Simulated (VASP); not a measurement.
# HfHBr (P-3m1) in VASP: single point with PBEsol

Aim: the single point of HfHBr with PBEsol.

All numbers are computed with VASP 6.6.1; they aren't measurements. Logs are shortened: lines on timing, memory, paths and dates and some standing lists are left out, and cuts for length are marked.

## (1) The cell of the first run

It takes space group P-3m1 (No. 164, trigonal). The conventional cell has a = 3.604 Å, b = 3.604 Å, c = 10.069 Å, α = 90.00°, β = 90.00°, γ = 120.00°. Hf (site symmetry 3m) has 4 H at 1.87 to 2.10 Å within 2.5 Å. Within 2.7 Å of H (site symmetry 3m) lie 4 Hf at 1.87 to 2.10 Å and 1 Br at 2.57 Å and 3 H at 2.62 Å. Br (site symmetry 3m) has 1 H at 2.57 Å and 3 Hf at 3.09 Å within 3.4 Å.

## (2) Single point, PBEsol (Zr replaced by Hf, lengths x 1.000, strained)

INCAR reads:

```
SYSTEM = HfHBr
PREC     = Accurate       ! precision mode
ENCUT    = 520            ! plane-wave cutoff, eV
EDIFF    = 1E-7           ! SCF threshold, eV
ISMEAR   = 0              ! smearing method
SIGMA    = 0.1            ! smearing width, eV
LREAL    = .False.        ! projectors in reciprocal space
LASPH    = .True.         ! aspherical terms in the spheres
NELM     = 60             ! most SCF steps
ALGO     = Normal         ! electronic algorithm
ISIF     = 2              ! what is computed and relaxed
LWAVE    = .False.        ! write WAVECAR
LCHARG   = .True.         ! write CHGCAR
GGA      = PS             ! functional
LELF     = .True.         ! ELF
LVHAR    = .True.       
NBANDS   = 27             ! bands
```

KPOINTS reads:

```
Automatic mesh
0
Gamma
  12 12 4
  0 0 0
```

POSCAR reads:

```
HfHBr
1.0
    3.6044055935      0.0000000000      0.0000000000
   -1.8022027968      3.1215068095      0.0000000000
    0.0000000000      0.0000000000     10.0694752755
Hf H Br
2 2 2
Direct
    0.3333333333      0.6666666667      0.6070911953
    0.6666666667      0.3333333333      0.3929088047
    0.3333333333      0.6666666667      0.4211115076
    0.6666666667      0.3333333333      0.5788884924
    0.3333333333      0.6666666667      0.1657290394
    0.6666666667      0.3333333333      0.8342709606
```

Potentials or basis: VASP PAW PBE potentials, release 64 (Hf_pv, H, Br).

Run with:

```console
$ cat potpaw_PBE.64/Hf_pv/POTCAR potpaw_PBE.64/H/POTCAR potpaw_PBE.64/Br/POTCAR > POTCAR
$ mpirun -np 1 vasp_std > vasp.out
```

OUTCAR:

```text
SYSTEM = HfHBr
   PREC = Accurate
   ENCUT = 520
   EDIFF = 1E-7
   ISMEAR = 0
   LREAL = .False.
   LASPH = .True.
   NELM = 60
   ISIF = 2
   GGA = PS

 ion  position               nearest neighbor table
   1  0.333  0.667  0.607-   3 1.87   4 2.10   4 2.10   4 2.10   2 3.00   2 3.00   2 3.00   6 3.09
                             6 3.09   6 3.09
   2  0.667  0.333  0.393-   4 1.87   3 2.10   3 2.10   3 2.10   1 3.00   1 3.00   1 3.00   5 3.09
                             5 3.09   5 3.09
   3  0.333  0.667  0.421-   1 1.87   2 2.10   2 2.10   2 2.10
   4  0.667  0.333  0.579-   2 1.87   1 2.10   1 2.10   1 2.10
   5  0.333  0.667  0.166-   2 3.09   2 3.09   2 3.09
   6  0.667  0.333  0.834-   1 3.09   1 3.09   1 3.09

  LATTYP: Found a hexagonal cell.
 ALAT       =     3.6044055935
 C/A-ratio  =     2.7936576543

  Lattice vectors:

 A1 = (   3.6044055935,   0.0000000000,   0.0000000000)
 A2 = (  -1.8022027968,   3.1215068095,   0.0000000000)
 A3 = (   0.0000000000,   0.0000000000,  10.0694752755)

Analysis of symmetry for initial positions (statically):
=====================================================================
 Subroutine PRICEL returns:
 Original cell was already a primitive cell.

 Routine SETGRP: Setting up the symmetry group for a
 hexagonal supercell.

 Subroutine GETGRP returns: Found 12 space group operations
 (whereof 12 operations were pure point group operations)
 out of a pool of 24 trial point group operations.

The static configuration has the point symmetry D_3d.

Analysis of symmetry for dynamics (positions and initial velocities):
=====================================================================
 Subroutine PRICEL returns:
 Original cell was already a primitive cell.

 Routine SETGRP: Setting up the symmetry group for a
 hexagonal supercell.

 Subroutine GETGRP returns: Found 12 space group operations
 (whereof 12 operations were pure point group operations)
 out of a pool of 24 trial point group operations.

The dynamic configuration has the point symmetry D_3d.

 Subroutine INISYM returns: Found 12 space group operations
 (whereof 12 operations are pure point group operations),
 and found     1 'primitive' translations

----------------------------------------------------------------------------------------

                                     Primitive cell

[... 99 lines left out ...]
   LREAL  =      F    real-space projection
   EDIFFG = 0.1E-05   stopping-criterion for IOM
   NSW    =      0    number of steps for IOM
   IBRION =     -1    ionic relax: 0-MD 1-quasi-New 2-CG
   NFREE  =      0    steps in history (QN), initial steepest desc. (CG)
   ISIF   =      2    stress and relaxation
   ISYM   =      2    0-nonsym 1-usesym 2-fastsym
   POTIM  = 0.5000    time-step for ionic-motion
   TEBEG  =    0.0;   TEEND  =   0.0 temperature during run
   PSTRESS=    0.0 pullay stress
   NELECT =      36.0000    total number of electrons
   NUPDOWN=      -1.0000    fix difference up-down
   EMIN   =  10.00;   EMAX   =-10.00  energy-range for DOS
   EFERMI =   0.00;   METHOD = LEGACY
   ISMEAR =     0;   SIGMA  =   0.10  broadening in eV -4-tet -1-fermi 0-gaus
   EFERMI_NEDOS =   21; number of points for ismear=-14 and -15
   IALGO  =     38    algorithm
   IMIX   =      4    mixing-type and parameters
     AMIX     =   0.40;   BMIX     =  1.00
     AMIX_MAG =   1.60;   BMIX_MAG =  1.00
  volume/ion in A,a.u.               =      18.88       127.42
  Fermi-wavevector in a.u.,A,eV,Ry     =   1.117139  2.111088 16.980080  1.248001
  Thomas-Fermi vector in A             =   2.253760
   LORBIT       =      0    0 simple, 1 ext, 2 COOP (PROOUT), +10 PAW based schemes
   GGA     = PS    functional components
   LHFCALC =     F    Hartree Fock is set to
   AEXX    =    0.0000 exact exchange contribution
   IVDW    =     0    specifies the selected vdW correction
   LEPSILON=     F    determine dielectric tensor
   LRPA    =     F    only Hartree local field effects (RPA)
 non-spin polarized calculation
 Gauss-broadening in eV      SIGMA  =   0.10
  energy-cutoff  :      520.00
  volume of cell :      113.29
 maximum number of plane-waves:      3080
 NGX is ok and might be reduce to    28
   NGX = 13   NGY = 13   NGZ = 37

 number of electron      36.0000001 magnetization

 Free energy of the ion-electron system (eV)
  ---------------------------------------------------
  ext. energy  EPLUGINS =         0.00000000
  ---------------------------------------------------
  free energy    TOTEN  =       -34.33884664 eV

  energy without entropy =      -34.30745804  energy(sigma->0) =      -34.32315234

 E-fermi :   3.0988     XC(G=0):  -9.7344

 val. band max:        3.0861571648   @ k =   0.3333   0.1667   0.2500
 cond. band min:       3.1025537394   @ k =   0.3333   0.1667   0.5000
 fundamental gap:      0.0163965746
 Fermi energy:         3.0988383796

 k-point     1 :       0.0000    0.0000    0.0000
  band No.  band energies     occupation
      1     -28.5546      2.00000
      2     -28.1724      2.00000
      3     -28.1724      2.00000
      4     -28.0407      2.00000
      5     -27.9999      2.00000
      6     -27.9999      2.00000
[... 709 lines left out ...]
     26       7.2171      0.00000
     27       8.5085      0.00000

 [... further k-points ...]

------------------------ aborting loop because EDIFF is reached ----------------------------------------

  FORCE on cell =-STRESS in cart. coord.  units (eV):
  Direction    XX          YY          ZZ          XY          YZ          ZX
  --------------------------------------------------------------------------------------
  -------------------------------------------------------------------------------------
  Total       -3.3500338     -3.3500338     -5.4948826      0.0000000      0.0000000      0.0000000
  in kB      -47.3756285    -47.3756285    -77.7077289      0.0000000      0.0000000      0.0000000
  external PRESSURE =     -57.4863286 kB  Pullay stress =       0.0000000 kB

 VOLUME and BASIS-vectors are now :
 -----------------------------------------------------------------------------
  energy-cutoff  :      520.00
  volume of cell :      113.29
      direct lattice vectors                 reciprocal lattice vectors
     3.604405594  0.000000000  0.000000000     0.277438256  0.160179052  0.000000000
    -1.802202797  3.121506810  0.000000000     0.000000000  0.320358103  0.000000000
     0.000000000  0.000000000 10.069475276     0.000000000  0.000000000  0.099310041

 POSITION                                       TOTAL-FORCE (eV/Angst)
 -----------------------------------------------------------------------------------
     -0.00000      2.08100      6.11309        -0.000000      0.000000      2.736177
      1.80220      1.04050      3.95639         0.000000      0.000000     -2.736177
     -0.00000      2.08100      4.24037         0.000000     -0.000000     -0.026330
      1.80220      1.04050      5.82910        -0.000000      0.000000      0.026330
     -0.00000      2.08100      1.66880         0.000000     -0.000000      1.695623
      1.80220      1.04050      8.40067        -0.000000      0.000000     -1.695623
 -----------------------------------------------------------------------------------
    total drift:                                0.000000     -0.000000     -0.000000

  FREE ENERGIE OF THE ION-ELECTRON SYSTEM (eV)
  ---------------------------------------------------
  free  energy   TOTEN  =       -34.3388466382 eV

  energy  without entropy=      -34.3074580442  energy(sigma->0) =      -34.32315234
```

OSZICAR:

```text
N       E                     dE             d eps       ncg     rms          rms(c)
DAV:   1     0.170213704486E+03    0.17021E+03   -0.18143E+04  3806   0.120E+03
DAV:   2    -0.239530372457E+02   -0.19417E+03   -0.18685E+03  4521   0.277E+02
DAV:   3    -0.365516452121E+02   -0.12599E+02   -0.12377E+02  4728   0.551E+01
DAV:   4    -0.367732634999E+02   -0.22162E+00   -0.22064E+00  4810   0.816E+00
DAV:   5    -0.367769684977E+02   -0.37050E-02   -0.37028E-02  4744   0.102E+00    0.610E+01
DAV:   6    -0.347573287281E+02    0.20196E+01   -0.29564E+00  4086   0.785E+00    0.355E+01
DAV:   7    -0.343778373546E+02    0.37949E+00   -0.32352E+00  4250   0.787E+00    0.483E+00
DAV:   8    -0.343411774716E+02    0.36660E-01   -0.36633E-01  4096   0.285E+00    0.161E+00
DAV:   9    -0.343393151985E+02    0.18623E-02   -0.20217E-02  4965   0.643E-01    0.786E-01
DAV:  10    -0.343388370859E+02    0.47811E-03   -0.28004E-03  4440   0.270E-01    0.367E-01
DAV:  11    -0.343388487168E+02   -0.11631E-04   -0.27466E-04  4240   0.922E-02    0.102E-01
DAV:  12    -0.343388417982E+02    0.69186E-05   -0.31431E-05  4778   0.306E-02    0.330E-02
DAV:  13    -0.343388469027E+02   -0.51045E-05   -0.10752E-05  4481   0.155E-02    0.358E-02
DAV:  14    -0.343388464744E+02    0.42829E-06   -0.11334E-06  4181   0.534E-03    0.331E-03
DAV:  15    -0.343388466096E+02   -0.13519E-06   -0.15200E-07  3751   0.180E-03    0.482E-04
DAV:  16    -0.343388466382E+02   -0.28629E-07   -0.47674E-08  2823   0.944E-04
   1 F= -.34338847E+02 E0= -.34323152E+02  d E =-.313886E-01
```

stdout:

```text
POSCAR found type information on POSCAR HfH Br
 POSCAR found :  3 types and       6 ions
 scaLAPACK will be used
 -----------------------------------------------------------------------------
|                                                                             |
|                                                                             |
|     You enforced a specific xc type in the INCAR file but a different       |
|     I HOPE YOU KNOW WHAT YOU ARE DOING!                                     |
|                                                                             |
 -----------------------------------------------------------------------------

 LDA part: xc-table for (Slater+PW92), standard interpolation
 POSCAR, INCAR and KPOINTS ok, starting setup
 FFT: planning ... GRIDC
 FFT: planning ... GRID_SOFT
 FFT: planning ... GRID
 WAVECAR not read
 entering main loop
```

Run time: 3.4 min. Hardware: 1 thread of Intel Xeon Platinum 8488C (Sapphire Rapids), shared host; peak memory 0.37 GiB.

Results:

```
Free energy            : -34.3388 eV
Pressure               : -5.7 GPa
Largest force          : 2.736 eV/Å
Band gap on the k mesh : zero (bands 18 and 19 overlap by 0.55 eV)
```

Forces in eV/Å, atoms in the order of the input:
```
Hf   0.000  0.000  2.736
Hf   0.000  0.000 -2.736
H    0.000  0.000 -0.026
H    0.000  0.000  0.026
Br   0.000  0.000  1.696
Br   0.000  0.000 -1.696
```

Stress tensor (GPa, compression positive):
```
-4.74  0.00  0.00
 0.00 -4.74  0.00
 0.00  0.00 -7.77
```

Levels at points of the mesh, in eV from the Fermi level:
```csv
k point,band 14,band 15,band 16,band 17,band 18,band 19,band 20,band 21,band 22,band 23
"(0.00, 0.00, 0.00)",-1.77,-1.68,-1.68,-0.36,-0.36,0.11,0.11,1.40,2.82,2.82
"(0.50, 0.00, 0.00)",-3.18,-2.53,-2.30,-2.28,0.18,0.36,1.64,1.99,3.32,3.38
"(0.00, 0.00, 0.50)",-1.83,-1.60,-1.60,-0.35,-0.35,0.08,0.08,1.40,2.21,2.84
"(0.50, 0.00, 0.50)",-3.21,-2.46,-2.38,-2.23,0.22,0.46,1.24,2.35,3.33,3.33
```

Caveat: the cell differs from its parent crystal (Zr replaced by Hf, lengths x 1.000, strained); the cell stands under tension; the PAW data sets were made with another functional, which shifts forces and pressure a little; spin-orbit coupling is left out, which moves the levels of the heavy elements; this functional lacks dispersion, which binds layers or chains, so the pressure and a relaxed spacing across them are unreliable.
